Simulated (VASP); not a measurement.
# TaRu (Cmmm) in VASP: single point with r2SCAN

Aim: the single point of TaRu with r2SCAN.

All numbers are computed with VASP 6.6.1; they aren't measurements. Logs are shortened: lines on timing, memory, paths and dates and some standing lists are left out, and cuts for length are marked.

## Step 1: The cell of the first run

It takes space group Cmmm (No. 65, orthorhombic). The conventional cell has a = 4.380 Å, b = 4.634 Å, c = 3.187 Å, α = 90.00°, β = 90.00°, γ = 90.00°. Ta (site symmetry mmm) has 8 Ru at 2.71 to 2.81 Å and 6 Ta at 3.19 Å within 3.6 Å. Ru (site symmetry mmm) has 8 Ta at 2.71 to 2.81 Å and 6 Ru at 3.19 Å within 3.6 Å.

## Step 2: Single point, r2SCAN (strain +0.0562 x Voigt [0, 0, 0, 0, 1, 0])

File POSCAR:

```
TaRu
1.0
    3.1870000000      0.0000000000      0.0895547000
    0.0000000000      3.1870000000      0.0000000000
    0.0895547000      0.0000000000      3.1870000000
Ta Ru
1 1
Direct
    0.5000000000      0.5000000000      0.5000000000
    0.0000000000      0.0000000000      0.0000000000
```

File INCAR.step1:

```
SYSTEM = TaRu
  ALGO = Normal
  EDIFF = 1E-4
  ENCUT = 520
  GGA = PE
  ISMEAR = 0
  LASPH = .TRUE.
  LCHARG = .FALSE.
  LREAL = .FALSE.
  LWAVE = .TRUE.
  NBANDS = 20
  NELM = 80
  PREC = Accurate
  SIGMA = 0.15
```

File INCAR.step2:

```
SYSTEM = TaRu
  ALGO = Normal
  EDIFF = 1E-7
  ENCUT = 520
  ISIF = 2
  ISMEAR = 0
  ISTART = 1
  LASPH = .TRUE.
  LCHARG = .FALSE.
  LMIXTAU = .TRUE.
  LREAL = .FALSE.
  LWAVE = .FALSE.
  METAGGA = R2SCAN
  NBANDS = 20
  NELM = 80
  PREC = Accurate
  SIGMA = 0.15
```

File KPOINTS:

```
k-points
0
G
  16 16 16
  0 0 0
```

Potentials or basis: VASP PAW PBE potentials, release 64 (Ta_pv, Ru_pv).

Launch:

```
$ cat potpaw_PBE.64/Ta_pv/POTCAR potpaw_PBE.64/Ru_pv/POTCAR > POTCAR
$ cp INCAR.step1 INCAR
$ mpirun -np 1 vasp_std > vasp.out
$ cp INCAR.step2 INCAR
$ mpirun -np 1 vasp_std > vasp.out
```

OUTCAR:

```text
SYSTEM = TaRu
   EDIFF = 1E-7
   ENCUT = 520
   ISIF = 2
   ISMEAR = 0
   ISTART = 1
   LASPH = .TRUE.
   LREAL = .FALSE.
   METAGGA = R2SCAN
   NELM = 80
   PREC = Accurate

 ion  position               nearest neighbor table
   1  0.500  0.500  0.500-   2 2.71   2 2.71   2 2.71   2 2.71   2 2.81   2 2.81   2 2.81   2 2.81

   2  0.000  0.000  0.000-   1 2.71   1 2.71   1 2.71   1 2.71   1 2.81   1 2.81   1 2.81   1 2.81

  LATTYP: Found a base centered orthorhombic cell.
 ALAT       =     4.3804491520
 B/A-ratio  =     1.0578248791
 C/A-ratio  =     0.7275509633

  Lattice vectors:

 A1 = (  -3.1870000000,   0.0000000000,  -0.0895547000)
 A2 = (   0.0895547000,   0.0000000000,   3.1870000000)
 A3 = (   0.0000000000,   3.1870000000,   0.0000000000)

Analysis of symmetry for initial positions (statically):
=====================================================================
 Subroutine PRICEL returns:
 Original cell was already a primitive cell.

 Routine SETGRP: Setting up the symmetry group for a
 base centered orthorhombic supercell.

 Subroutine GETGRP returns: Found  8 space group operations
 (whereof  8 operations were pure point group operations)
 out of a pool of  8 trial point group operations.

The static configuration has the point symmetry D_2h.

Analysis of symmetry for dynamics (positions and initial velocities):
=====================================================================
 Subroutine PRICEL returns:
 Original cell was already a primitive cell.

 Routine SETGRP: Setting up the symmetry group for a
 base centered orthorhombic supercell.

 Subroutine GETGRP returns: Found  8 space group operations
 (whereof  8 operations were pure point group operations)
 out of a pool of  8 trial point group operations.

The dynamic configuration has the point symmetry D_2h.

 Subroutine INISYM returns: Found  8 space group operations
 (whereof  8 operations are pure point group operations),
 and found     1 'primitive' translations

----------------------------------------------------------------------------------------

                                     Primitive cell

  volume of cell :      32.3447

  direct lattice vectors                    reciprocal lattice vectors
     3.187000000  0.000000000  0.089554700     0.314022665  0.000000000 -0.008824037
     0.000000000  3.187000000  0.000000000     0.000000000  0.313774710  0.000000000
     0.089554700  0.000000000  3.187000000    -0.008824037  0.000000000  0.314022665

  length of vectors
     3.188257995  3.187000000  3.188257995     0.314146618  0.313774710  0.314146618

  position of ions in fractional coordinates (direct lattice)
     0.500000000  0.500000000  0.500000000
     0.000000000  0.000000000  0.000000000

  ion indices of the primitive-cell ions
   primitive index   ion index
                 1           1
                 2           2

----------------------------------------------------------------------------------------

 KPOINTS: k-points

Automatic generation of k-mesh.
 Grid dimensions read from file:
 generate k-points for:   16   16   16

 Generating k-lattice:

  Cartesian coordinates                     Fractional coordinates (reciprocal lattice)
     0.019626417  0.000000000 -0.000551502     0.062500000  0.000000000  0.000000000
     0.000000000  0.019610919  0.000000000     0.000000000  0.062500000  0.000000000
    -0.000551502  0.000000000  0.019626417     0.000000000  0.000000000  0.062500000

  Length of vectors
     0.019634164  0.019610919  0.019634164

  Shift w.r.t. Gamma in fractional coordinates (k-lattice)
     0.000000000  0.000000000  0.000000000

 Subroutine IBZKPT returns following result:
 ===========================================

 Found    657 irreducible k-points:

 Following reciprocal coordinates:
            Coordinates               Weight
  0.000000  0.000000  0.000000      1.000000
  0.062500  0.000000  0.000000      4.000000
  0.125000  0.000000  0.000000      4.000000
  0.187500  0.000000  0.000000      4.000000
  0.250000  0.000000  0.000000      4.000000
  0.312500  0.000000  0.000000      4.000000
[... 16 lines left out ...]
  0.250000  0.125000  0.000000      8.000000
  0.312500  0.125000  0.000000      8.000000
 [... further k-points ...]
   k-points           NKPTS =    657   k-points in BZ     NKDIM =    657   number of bands    NBANDS=     20
   number of dos      NEDOS =    301   number of ions     NIONS =      2
   total plane-waves  NPLWV =  13824
   dimension x,y,z NGX =    24 NGY =   24 NGZ =   24
   dimension x,y,z NGXF=    48 NGYF=   48 NGZF=   48
   ions per type =               1   1
   NGX,Y,Z   is equivalent  to a cutoff of  12.51, 12.52, 12.51 a.u.
   NGXF,Y,Z  is equivalent  to a cutoff of  25.03, 25.04, 25.03 a.u.
 SYSTEM =  TaRu
   PREC   = accura    normal or accurate (medium, high low for compatibility)
   ISTART =      1    job   : 0-new  1-cont  2-samecut
   ICHARG =      0    charge: 1-file 2-atom 10-const
   ISPIN  =      1    spin polarized calculation?
   LNONCOLLINEAR =      F non collinear calculations
   LSORBIT =      F    spin-orbit coupling
   LASPH  =      T    aspherical Exc in radial PAW
   ENCUT  =  520.0 eV  38.22 Ry    6.18 a.u.   5.93  5.93  5.93*2*pi/ulx,y,z
   NELM   =     80;   NELMIN=  2; NELMDL=  0     # of ELM steps
   EDIFF  = 0.1E-06   stopping-criterion for ELM
   LREAL  =      F    real-space projection
   EDIFFG = 0.1E-05   stopping-criterion for IOM
   NSW    =      0    number of steps for IOM
   IBRION =     -1    ionic relax: 0-MD 1-quasi-New 2-CG
   NFREE  =      0    steps in history (QN), initial steepest desc. (CG)
   ISIF   =      2    stress and relaxation
   ISYM   =      2    0-nonsym 1-usesym 2-fastsym
   POTIM  = 0.5000    time-step for ionic-motion
   TEBEG  =    0.0;   TEEND  =   0.0 temperature during run
   PSTRESS=    0.0 pullay stress
   NELECT =      25.0000    total number of electrons
   NUPDOWN=      -1.0000    fix difference up-down
   EMIN   =  10.00;   EMAX   =-10.00  energy-range for DOS
   EFERMI =   0.00;   METHOD = LEGACY
   ISMEAR =     0;   SIGMA  =   0.15  broadening in eV -4-tet -1-fermi 0-gaus
   EFERMI_NEDOS =   21; number of points for ismear=-14 and -15
   IALGO  =     38    algorithm
   IMIX   =      4    mixing-type and parameters
     AMIX     =   0.40;   BMIX     =  1.00
     AMIX_MAG =   1.60;   BMIX_MAG =  1.00
  volume/ion in A,a.u.               =      16.17       109.14
  Fermi-wavevector in a.u.,A,eV,Ry     =   1.502405  2.839134 30.711368  2.257222
  Thomas-Fermi vector in A             =   2.613650
   LORBIT       =      0    0 simple, 1 ext, 2 COOP (PROOUT), +10 PAW based schemes
   METAGGA = R2SCAN    functional components
   LHFCALC =     F    Hartree Fock is set to
   AEXX    =    0.0000 exact exchange contribution
   IVDW    =     0    specifies the selected vdW correction
   LEPSILON=     F    determine dielectric tensor
   LRPA    =     F    only Hartree local field effects (RPA)
 non-spin polarized calculation
 Gauss-broadening in eV      SIGMA  =   0.15
  energy-cutoff  :      520.00
  volume of cell :       32.34
 maximum number of plane-waves:       890
   NGX = 11   NGY = 11   NGZ = 11

 number of electron      24.9999995 magnetization

 Free energy of the ion-electron system (eV)
  ---------------------------------------------------
  ext. energy  EPLUGINS =         0.00000000
  ---------------------------------------------------
  free energy    TOTEN  =       -74.60290655 eV

  energy without entropy =      -74.56604202  energy(sigma->0) =      -74.58447428

 E-fermi :   9.2926     XC(G=0): -14.3386

 val. band max:        9.2925232320   @ k =   0.1250   0.2500   0.0625
 cond. band min:       9.2940017206   @ k =  -0.2500   0.0000   0.2500
 fundamental gap:      0.0014784886
 Fermi energy:         9.2925557008

 k-point     1 :       0.0000    0.0000    0.0000
  band No.  band energies     occupation
      1     -35.4002      2.00000
      2     -35.3525      2.00000
      3     -35.3061      2.00000
      4     -27.1265      2.00000
      5     -27.1067      2.00000
      6     -27.0989      2.00000
[... 12 lines left out ...]
     19      17.5230      0.00000
     20      17.8257      0.00000

 k-point     2 :       0.0625    0.0000    0.0000
  band No.  band energies     occupation
      1     -35.4015      2.00000
      2     -35.3518      2.00000
      3     -35.3079      2.00000
      4     -27.1347      2.00000
      5     -27.1067      2.00000
      6     -27.1040      2.00000
[... 12 lines left out ...]
     19      17.6993      0.00000
     20      17.9362      0.00000

 k-point     3 :       0.1250    0.0000    0.0000
  band No.  band energies     occupation
      1     -35.4057      2.00000
      2     -35.3496      2.00000
      3     -35.3123      2.00000
      4     -27.1669      2.00000
      5     -27.1093      2.00000
      6     -27.1069      2.00000
[... 12 lines left out ...]
     19      17.6993      0.00000
     20      18.9170      0.00000

 k-point     4 :       0.1875    0.0000    0.0000
  band No.  band energies     occupation
      1     -35.4138      2.00000
      2     -35.3464      2.00000
      3     -35.3173      2.00000
      4     -27.2207      2.00000
      5     -27.1114      2.00000
      6     -27.1072      2.00000
[... 12 lines left out ...]
     19      17.6993      0.00000
     20      19.2649      0.00000

 k-point     5 :       0.2500    0.0000    0.0000
  band No.  band energies     occupation
      1     -35.4257      2.00000
      2     -35.3426      2.00000
      3     -35.3207      2.00000
      4     -27.2848      2.00000
      5     -27.1126      2.00000
      6     -27.1076      2.00000
[... 12 lines left out ...]
     19      17.6993      0.00000
     20      19.2653      0.00000
[... 353 lines left out ...]
      6     -27.1081      2.00000
[... 12 lines left out ...]
     19      17.6986      0.00000
     20      18.2844      0.00000

 k-point    22 :       0.1875    0.1250    0.0000
  band No.  band energies     occupation
      1     -35.4123      2.00000
      2     -35.3623      2.00000
      3     -35.3152      2.00000
      4     -27.2204      2.00000
      5     -27.1504      2.00000
      6     -27.1098      2.00000
[... 12 lines left out ...]
     19      17.6992      0.00000
     20      19.0707      0.00000

 k-point    23 :       0.2500    0.1250    0.0000
  band No.  band energies     occupation
      1     -35.4253      2.00000
      2     -35.3595      2.00000
      3     -35.3188      2.00000
      4     -27.2804      2.00000
      5     -27.1496      2.00000
      6     -27.1101      2.00000
[... 12 lines left out ...]
     19      17.6992      0.00000
     20      19.2608      0.00000

 k-point    24 :       0.3125    0.1250    0.0000
  band No.  band energies     occupation
      1     -35.4401      2.00000
      2     -35.3568      2.00000
      3     -35.3203      2.00000
      4     -27.3407      2.00000
      5     -27.1482      2.00000
      6     -27.1100      2.00000
[... 12 lines left out ...]
     19      17.6992      0.00000
     20      19.2633      0.00000

 [... further k-points ...]
[... 5 lines left out ...]
  --------------------------------------------------------------------------------------
  -------------------------------------------------------------------------------------
  Total       -1.2040253     -1.2168874     -1.2040253      0.0000000      0.0000000     -0.8584317
  in kB      -59.6407437    -60.2778605    -59.6407437      0.0000000      0.0000000    -42.5219527
  external PRESSURE =     -59.8531159 kB  Pullay stress =       0.0000000 kB

 VOLUME and BASIS-vectors are now :
 -----------------------------------------------------------------------------
  energy-cutoff  :      520.00
  volume of cell :       32.34
      direct lattice vectors                 reciprocal lattice vectors
     3.187000000  0.000000000  0.089554700     0.314022665  0.000000000 -0.008824037
     0.000000000  3.187000000  0.000000000     0.000000000  0.313774710  0.000000000
     0.089554700  0.000000000  3.187000000    -0.008824037  0.000000000  0.314022665

 POSITION                                       TOTAL-FORCE (eV/Angst)
 -----------------------------------------------------------------------------------
      1.63828      1.59350      1.63828        -0.000000      0.000000      0.000000
      0.00000      0.00000      0.00000         0.000000      0.000000      0.000000
 -----------------------------------------------------------------------------------
    total drift:                               -0.000000      0.000000     -0.000000

  FREE ENERGIE OF THE ION-ELECTRON SYSTEM (eV)
  ---------------------------------------------------
  free  energy   TOTEN  =       -74.6029065504 eV

  energy  without entropy=      -74.5660420194  energy(sigma->0) =      -74.58447428
```

Wall time 11 min (1 thread of Intel Xeon 8259CL, shared host); peak memory 0.5 GiB.

Results:

* Free energy: -74.6029 eV
* Pressure: -6.0 GPa
* Band gap on the k mesh: zero (an odd number of electrons rules out a gap without spin polarisation)

Stress tensor (GPa, compression positive):
```
-5.96  0.00 -4.25
 0.00 -6.03  0.00
-4.25  0.00 -5.96
```

Levels at points of the mesh, in eV from the Fermi level:
| k point | band 8 | band 9 | band 10 | band 11 | band 12 | band 13 | band 14 | band 15 | band 16 | band 17 |
| --- | --- | --- | --- | --- | --- | --- | --- | --- | --- | --- |
| (0.00, 0.00, 0.00) | -6.16 | -6.12 | -2.94 | -2.61 | -2.18 | 1.07 | 1.12 | 3.73 | 4.05 | 4.47 |
| (0.50, 0.00, 0.00) | -5.07 | -4.01 | -2.61 | -2.59 | -2.46 | -1.58 | -0.04 | -0.01 | 0.80 | 2.34 |
| (0.00, 0.50, 0.00) | -5.06 | -3.99 | -2.63 | -2.57 | -2.42 | -1.59 | -0.12 | 0.05 | 0.79 | 2.29 |
| (0.50, 0.50, 0.00) | -6.20 | -4.31 | -4.31 | -0.36 | 0.12 | 0.29 | 0.30 | 1.65 | 4.18 | 4.30 |
| (0.50, 0.00, 0.50) | -6.22 | -4.47 | -4.14 | -0.39 | -0.17 | 0.09 | 0.78 | 1.70 | 4.08 | 4.19 |
| (0.50, 0.50, 0.50) | -4.08 | -3.97 | -3.29 | -3.13 | -2.94 | -0.29 | -0.28 | 4.33 | 4.35 | 7.35 |

Caveat: the cell differs from its parent crystal (strain +0.0562 x Voigt [0, 0, 0, 0, 1, 0]); the cell stands under tension; the PAW data sets were made with another functional, which shifts forces and pressure a little; spin-orbit coupling is left out, which moves the levels of the heavy elements.
